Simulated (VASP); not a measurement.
# GdSi2Os2 (I4/mmm) in VASP: single point with PBE

Aim: the single point of GdSi2Os2 with PBE.

All numbers are computed with VASP 6.6.1; they aren't measurements. Logs are shortened: lines on timing, memory, paths and dates and some standing lists are left out, and cuts for length are marked.

### Step 1. The structure

Symmetry: I4/mmm, No. 139, tetragonal system. The conventional cell has a = 4.182 Å, b = 4.182 Å, c = 9.660 Å, α = 90.00°, β = 90.00°, γ = 90.00°. Gd (site symmetry 4/mmm) is surrounded by 8 Os at 3.19 Å and 10 Si at 3.22 to 3.56 Å. Si (site symmetry 4mm) is surrounded by 4 Os at 2.39 Å and 1 Si at 2.53 Å. Os (site symmetry -4m2) is surrounded by 4 Si at 2.39 Å.

The cell comes from a database or a generator and needn't be the stable form of this composition.

### Step 2. Single point, PBE, collinear spin, typed start

INCAR

```
PREC     = Accurate       # precision mode
ENCUT    = 520            # plane-wave cutoff, eV
EDIFF    = 1E-6           # SCF threshold, eV
ISMEAR   = 0              # smearing method
SIGMA    = 0.1            # smearing width, eV
LREAL    = False          # projectors in reciprocal space
LASPH    = True           # aspherical terms in the spheres
NELM     = 150            # most SCF steps
ALGO     = Normal         # electronic algorithm
ISIF     = 2              # what is computed and relaxed
LWAVE    = False          # write WAVECAR
LCHARG   = False          # write CHGCAR
ISPIN    = 2              # spin polarisation
MAGMOM   = -7 0 0 0 0     # initial moments
LORBIT   = 11             # projections on sites
LMAXMIX  = 6              # l up to which the mixer works
GGA      = PE             # functional
NBANDS   = 33             # bands
```

KPOINTS

```
Automatic mesh
0
Gamma
  6 6 6
```

POSCAR

```
GdSi2Os2
1.0
   -2.0908690000      2.0908690000      4.8300600000
    2.0908690000     -2.0908690000      4.8300600000
    2.0908690000      2.0908690000     -4.8300600000
Gd Si Os
1 2 2
Direct
    0.0000000000      0.0000000000      0.0000000000
    0.6310650000      0.6310650000      0.0000000000
    0.3689350000      0.3689350000      0.0000000000
    0.7500000000      0.2500000000      0.5000000000
    0.2500000000      0.7500000000      0.5000000000
```

Potentials or basis: VASP PAW PBE potentials, release 64 (Gd, Si, Os).

The run is started by

```console
cat potpaw_PBE.64/Gd/POTCAR potpaw_PBE.64/Si/POTCAR potpaw_PBE.64/Os/POTCAR > POTCAR
mpirun -np 1 vasp_std > vasp.out
```

OUTCAR:

```text
PREC = Accurate
   ENCUT = 520
   EDIFF = 1E-6
   ISMEAR = 0
   LREAL = False
   LASPH = True
   NELM = 150
   ISIF = 2
   ISPIN = 2
   LORBIT = 11
   GGA = PE

 ion  position               nearest neighbor table
   1  0.000  0.000  0.000-   4 3.19   5 3.19   4 3.19   5 3.19   4 3.19   5 3.19   4 3.19   5 3.19
                             2 3.22   2 3.22   3 3.22   3 3.22   2 3.22   3 3.22   2 3.22   3 3.22
   2  0.631  0.631  0.000-   5 2.39   4 2.39   4 2.39   5 2.39   3 2.53   1 3.22   1 3.22   1 3.22
                             1 3.22
   3  0.369  0.369  0.000-   4 2.39   5 2.39   5 2.39   4 2.39   2 2.53   1 3.22   1 3.22   1 3.22
                             1 3.22
   4  0.750  0.250  0.500-   3 2.39   2 2.39   3 2.39   2 2.39   5 2.96   5 2.96   5 2.96   5 2.96
                             1 3.19   1 3.19   1 3.19   1 3.19
   5  0.250  0.750  0.500-   3 2.39   2 2.39   3 2.39   2 2.39   4 2.96   4 2.96   4 2.96   4 2.96
                             1 3.19   1 3.19   1 3.19   1 3.19

  LATTYP: Found a body centered tetragonal cell.
 ALAT       =     4.1817380000
 C/A-ratio  =     2.3100729888

  Lattice vectors:

 A1 = (  -2.0908690000,   2.0908690000,   4.8300600000)
 A2 = (   2.0908690000,  -2.0908690000,   4.8300600000)
 A3 = (   2.0908690000,   2.0908690000,  -4.8300600000)

Analysis of symmetry for initial positions (statically):
=====================================================================
 Subroutine PRICEL returns:
 Original cell was already a primitive cell.

 Routine SETGRP: Setting up the symmetry group for a
 body centered tetragonal supercell.

 Subroutine GETGRP returns: Found 16 space group operations
 (whereof 16 operations were pure point group operations)
 out of a pool of 16 trial point group operations.

The static configuration has the point symmetry D_4h.

Analysis of symmetry for dynamics (positions and initial velocities):
=====================================================================
 Subroutine PRICEL returns:
 Original cell was already a primitive cell.

 Routine SETGRP: Setting up the symmetry group for a
 body centered tetragonal supercell.

 Subroutine GETGRP returns: Found 16 space group operations
 (whereof 16 operations were pure point group operations)
 out of a pool of 16 trial point group operations.

The dynamic configuration has the point symmetry D_4h.

Analysis of structural, dynamic, and magnetic symmetry:
=====================================================================
 Subroutine PRICEL returns:
 Original cell was already a primitive cell.

 Routine SETGRP: Setting up the symmetry group for a
 body centered tetragonal supercell.

 Subroutine GETGRP returns: Found 16 space group operations
 (whereof 16 operations were pure point group operations)
 out of a pool of 16 trial point group operations.

The overall configuration has the point symmetry D_4h.

 Subroutine INISYM returns: Found 16 space group operations
 (whereof 16 operations are pure point group operations),
 and found     1 'primitive' translations

----------------------------------------------------------------------------------------

                                     Primitive cell

  volume of cell :      84.4629

  direct lattice vectors                    reciprocal lattice vectors
    -2.090869000  2.090869000  4.830060000     0.000000000  0.239135020  0.103518383
     2.090869000 -2.090869000  4.830060000     0.239135020  0.000000000  0.103518383
     2.090869000  2.090869000 -4.830060000     0.239135020  0.239135020  0.000000000

  length of vectors
     5.663298152  5.663298152  5.663298152     0.260579380  0.260579380  0.338187988

  position of ions in fractional coordinates (direct lattice)
     0.000000000  0.000000000  0.000000000
     0.631065000  0.631065000  0.000000000
     0.368935000  0.368935000  0.000000000
     0.750000000  0.250000000  0.500000000
     0.250000000  0.750000000  0.500000000

  ion indices of the primitive-cell ions
   primitive index   ion index
                 1           1
                 2           2
                 3           3
                 4           4
[... 27 lines left out ...]

 Following reciprocal coordinates:
            Coordinates               Weight
  0.000000  0.000000  0.000000      1.000000
  0.166667  0.000000 -0.000000      8.000000
  0.333333  0.000000  0.000000      8.000000
  0.500000  0.000000 -0.000000      4.000000
  0.166667  0.166667  0.000000      8.000000
  0.333333  0.166667  0.000000     16.000000
[... 16 lines left out ...]
 -0.333333 -0.333333  0.166667      8.000000
 -0.166667 -0.333333  0.166667      8.000000
 [... further k-points ...]
   k-points           NKPTS =     30   k-points in BZ     NKDIM =     30   number of bands    NBANDS=     33
   number of dos      NEDOS =    301   number of ions     NIONS =      5
   total plane-waves  NPLWV =  74088
   dimension x,y,z NGX =    42 NGY =   42 NGZ =   42
   dimension x,y,z NGXF=    84 NGYF=   84 NGZF=   84
   ions per type =               1   2   2
   NGX,Y,Z   is equivalent  to a cutoff of  12.33, 12.33, 12.33 a.u.
   NGXF,Y,Z  is equivalent  to a cutoff of  24.66, 24.66, 24.66 a.u.
 SYSTEM =  unknown system
   PREC   = accura    normal or accurate (medium, high low for compatibility)
   ISTART =      0    job   : 0-new  1-cont  2-samecut
   ICHARG =      2    charge: 1-file 2-atom 10-const
   ISPIN  =      2    spin polarized calculation?
   LNONCOLLINEAR =      F non collinear calculations
   LSORBIT =      F    spin-orbit coupling
   LASPH  =      T    aspherical Exc in radial PAW
   ENCUT  =  520.0 eV  38.22 Ry    6.18 a.u.  10.53 10.53 10.53*2*pi/ulx,y,z
   NELM   =    150;   NELMIN=  2; NELMDL= -5     # of ELM steps
   EDIFF  = 0.1E-05   stopping-criterion for ELM
   LREAL  =      F    real-space projection
   EDIFFG = 0.1E-04   stopping-criterion for IOM
   NSW    =      0    number of steps for IOM
   IBRION =     -1    ionic relax: 0-MD 1-quasi-New 2-CG
   NFREE  =      0    steps in history (QN), initial steepest desc. (CG)
   ISIF   =      2    stress and relaxation
   ISYM   =      2    0-nonsym 1-usesym 2-fastsym
   POTIM  = 0.5000    time-step for ionic-motion
   TEBEG  =    0.0;   TEEND  =   0.0 temperature during run
   PSTRESS=    0.0 pullay stress
   NELECT =      42.0000    total number of electrons
   NUPDOWN=      -1.0000    fix difference up-down
   EMIN   =  10.00;   EMAX   =-10.00  energy-range for DOS
   EFERMI =   0.00;   METHOD = LEGACY
   ISMEAR =     0;   SIGMA  =   0.10  broadening in eV -4-tet -1-fermi 0-gaus
   EFERMI_NEDOS =   21; number of points for ismear=-14 and -15
   IALGO  =     38    algorithm
   IMIX   =      4    mixing-type and parameters
     AMIX     =   0.40;   BMIX     =  1.00
     AMIX_MAG =   1.60;   BMIX_MAG =  1.00
  volume/ion in A,a.u.               =      16.89       114.00
  Fermi-wavevector in a.u.,A,eV,Ry     =   1.296988  2.450951 22.887410  1.682177
  Thomas-Fermi vector in A             =   2.428409
   LORBIT       =     11    0 simple, 1 ext, 2 COOP (PROOUT), +10 PAW based schemes
   GGA     = PE    functional components
   LHFCALC =     F    Hartree Fock is set to
   AEXX    =    0.0000 exact exchange contribution
   IVDW    =     0    specifies the selected vdW correction
   LEPSILON=     F    determine dielectric tensor
   LRPA    =     F    only Hartree local field effects (RPA)
 spin polarized calculation
 Gauss-broadening in eV      SIGMA  =   0.10
  energy-cutoff  :      520.00
  volume of cell :       84.46
 maximum number of plane-waves:      2296
   NGX = 21   NGY = 21   NGZ = 21

 number of electron      42.0000001 magnetization      -7.0202133

 Free energy of the ion-electron system (eV)
  ---------------------------------------------------
  ext. energy  EPLUGINS =         0.00000000
  ---------------------------------------------------
  free energy    TOTEN  =       -48.60038092 eV

  energy without entropy =      -48.58920566  energy(sigma->0) =      -48.59479329

 E-fermi :   7.1719     XC(G=0): -11.9492

 val. band max:        7.1705288151   @ k =   0.3333   0.3333   0.0000
 cond. band min:       7.1754703649   @ k =   0.3333   0.1667   0.0000
 fundamental gap:      0.0049415499
 Fermi energy:         7.1718952998

 spin component 1

 k-point     1 :       0.0000    0.0000    0.0000
  band No.  band energies     occupation
      1     -34.4175      1.00000
      2     -12.7618      1.00000
      3     -12.7618      1.00000
      4     -12.7110      1.00000
      5      -3.9221      1.00000
      6      -0.7137      1.00000
[... 853 lines left out ...]
     32      12.7314      0.00000
     33      12.9820      0.00000

 [... further k-points ...]

 spin component 2

 k-point     1 :       0.0000    0.0000    0.0000
  band No.  band energies     occupation
      1     -37.5470      1.00000
      2     -14.9520      1.00000
      3     -14.9520      1.00000
      4     -14.8749      1.00000
      5      -3.9634      1.00000
      6      -0.7236      1.00000
[... 853 lines left out ...]
     32      12.3477      0.00000
     33      12.4348      0.00000

 [... further k-points ...]
[... 5 lines left out ...]
  --------------------------------------------------------------------------------------
  -------------------------------------------------------------------------------------
  Total        1.4722955      1.4722955      1.4028592      0.0000000      0.0000000      0.0000000
  in kB       27.9279715     27.9279715     26.6108343      0.0000000      0.0000000      0.0000000
  external PRESSURE =      27.4889257 kB  Pullay stress =       0.0000000 kB

 VOLUME and BASIS-vectors are now :
 -----------------------------------------------------------------------------
  energy-cutoff  :      520.00
  volume of cell :       84.46
      direct lattice vectors                 reciprocal lattice vectors
    -2.090869000  2.090869000  4.830060000     0.000000000  0.239135020  0.103518383
     2.090869000 -2.090869000  4.830060000     0.239135020  0.000000000  0.103518383
     2.090869000  2.090869000 -4.830060000     0.239135020  0.239135020  0.000000000

 POSITION                                       TOTAL-FORCE (eV/Angst)
 -----------------------------------------------------------------------------------
      0.00000      0.00000      0.00000        -0.000000     -0.000000     -0.000000
      0.00000      0.00000      6.09616         0.000000      0.000000     -0.388425
      0.00000      0.00000      3.56396         0.000000      0.000000      0.388425
     -0.00000      2.09087      2.41503        -0.000000     -0.000000     -0.000000
      2.09087     -0.00000      2.41503        -0.000000     -0.000000     -0.000000
 -----------------------------------------------------------------------------------
    total drift:                               -0.000000     -0.000000      0.000000

  FREE ENERGIE OF THE ION-ELECTRON SYSTEM (eV)
  ---------------------------------------------------
  free  energy   TOTEN  =       -48.6003809195 eV

  energy  without entropy=      -48.5892056596  energy(sigma->0) =      -48.59479329

 total charge

# of ion       s       p       d       f       tot
--------------------------------------------------
    1        2.030   5.622   0.520   7.006  15.177
    2        0.741   0.950   0.000   0.000   1.691
    3        0.741   0.950   0.000   0.000   1.691
    4        0.620   0.641   6.265   0.000   7.525
    5        0.620   0.641   6.265   0.000   7.525
--------------------------------------------------
tot          4.752   8.802  13.049   7.006  33.609

 magnetization (x)

# of ion       s       p       d       f       tot
--------------------------------------------------
    1        0.005   0.081  -0.077  -6.803  -6.794
    2        0.002   0.004   0.000   0.000   0.006
    3        0.002   0.004   0.000   0.000   0.006
    4        0.004  -0.002   0.022   0.000   0.024
    5        0.004  -0.002   0.022   0.000   0.024
--------------------------------------------------
tot          0.017   0.084  -0.033  -6.803  -6.734
```

It took 18 min on 1 thread of Intel Xeon Platinum 8259CL at 2.50GHz (Skylake/Cascade Lake), shared host; peak memory 0.42 GiB.

What came out:

- Free energy: -48.6004 eV
- Pressure: 2.7 GPa
- Largest force: 0.388 eV/Å
- Band gap on the k mesh: none (metal or under the smearing width)
- Net moment: -7.02 μB per cell
- Site moments: Gd -6.79; Si +0.01; Os +0.02 μB
- Valence electrons inside the program's atomic spheres: Gd 15.18; Si 1.69; Os 7.53

Forces on the atoms (eV/Å):
```
Gd   0.000  0.000  0.000
Si   0.000  0.000 -0.388
Si   0.000  0.000  0.388
Os   0.000  0.000  0.000
Os   0.000  0.000  0.000
```

Caveat: without U or exact exchange the f levels are misplaced, which can shift volumes. The state reached can hang on the start; a lower one may exist.
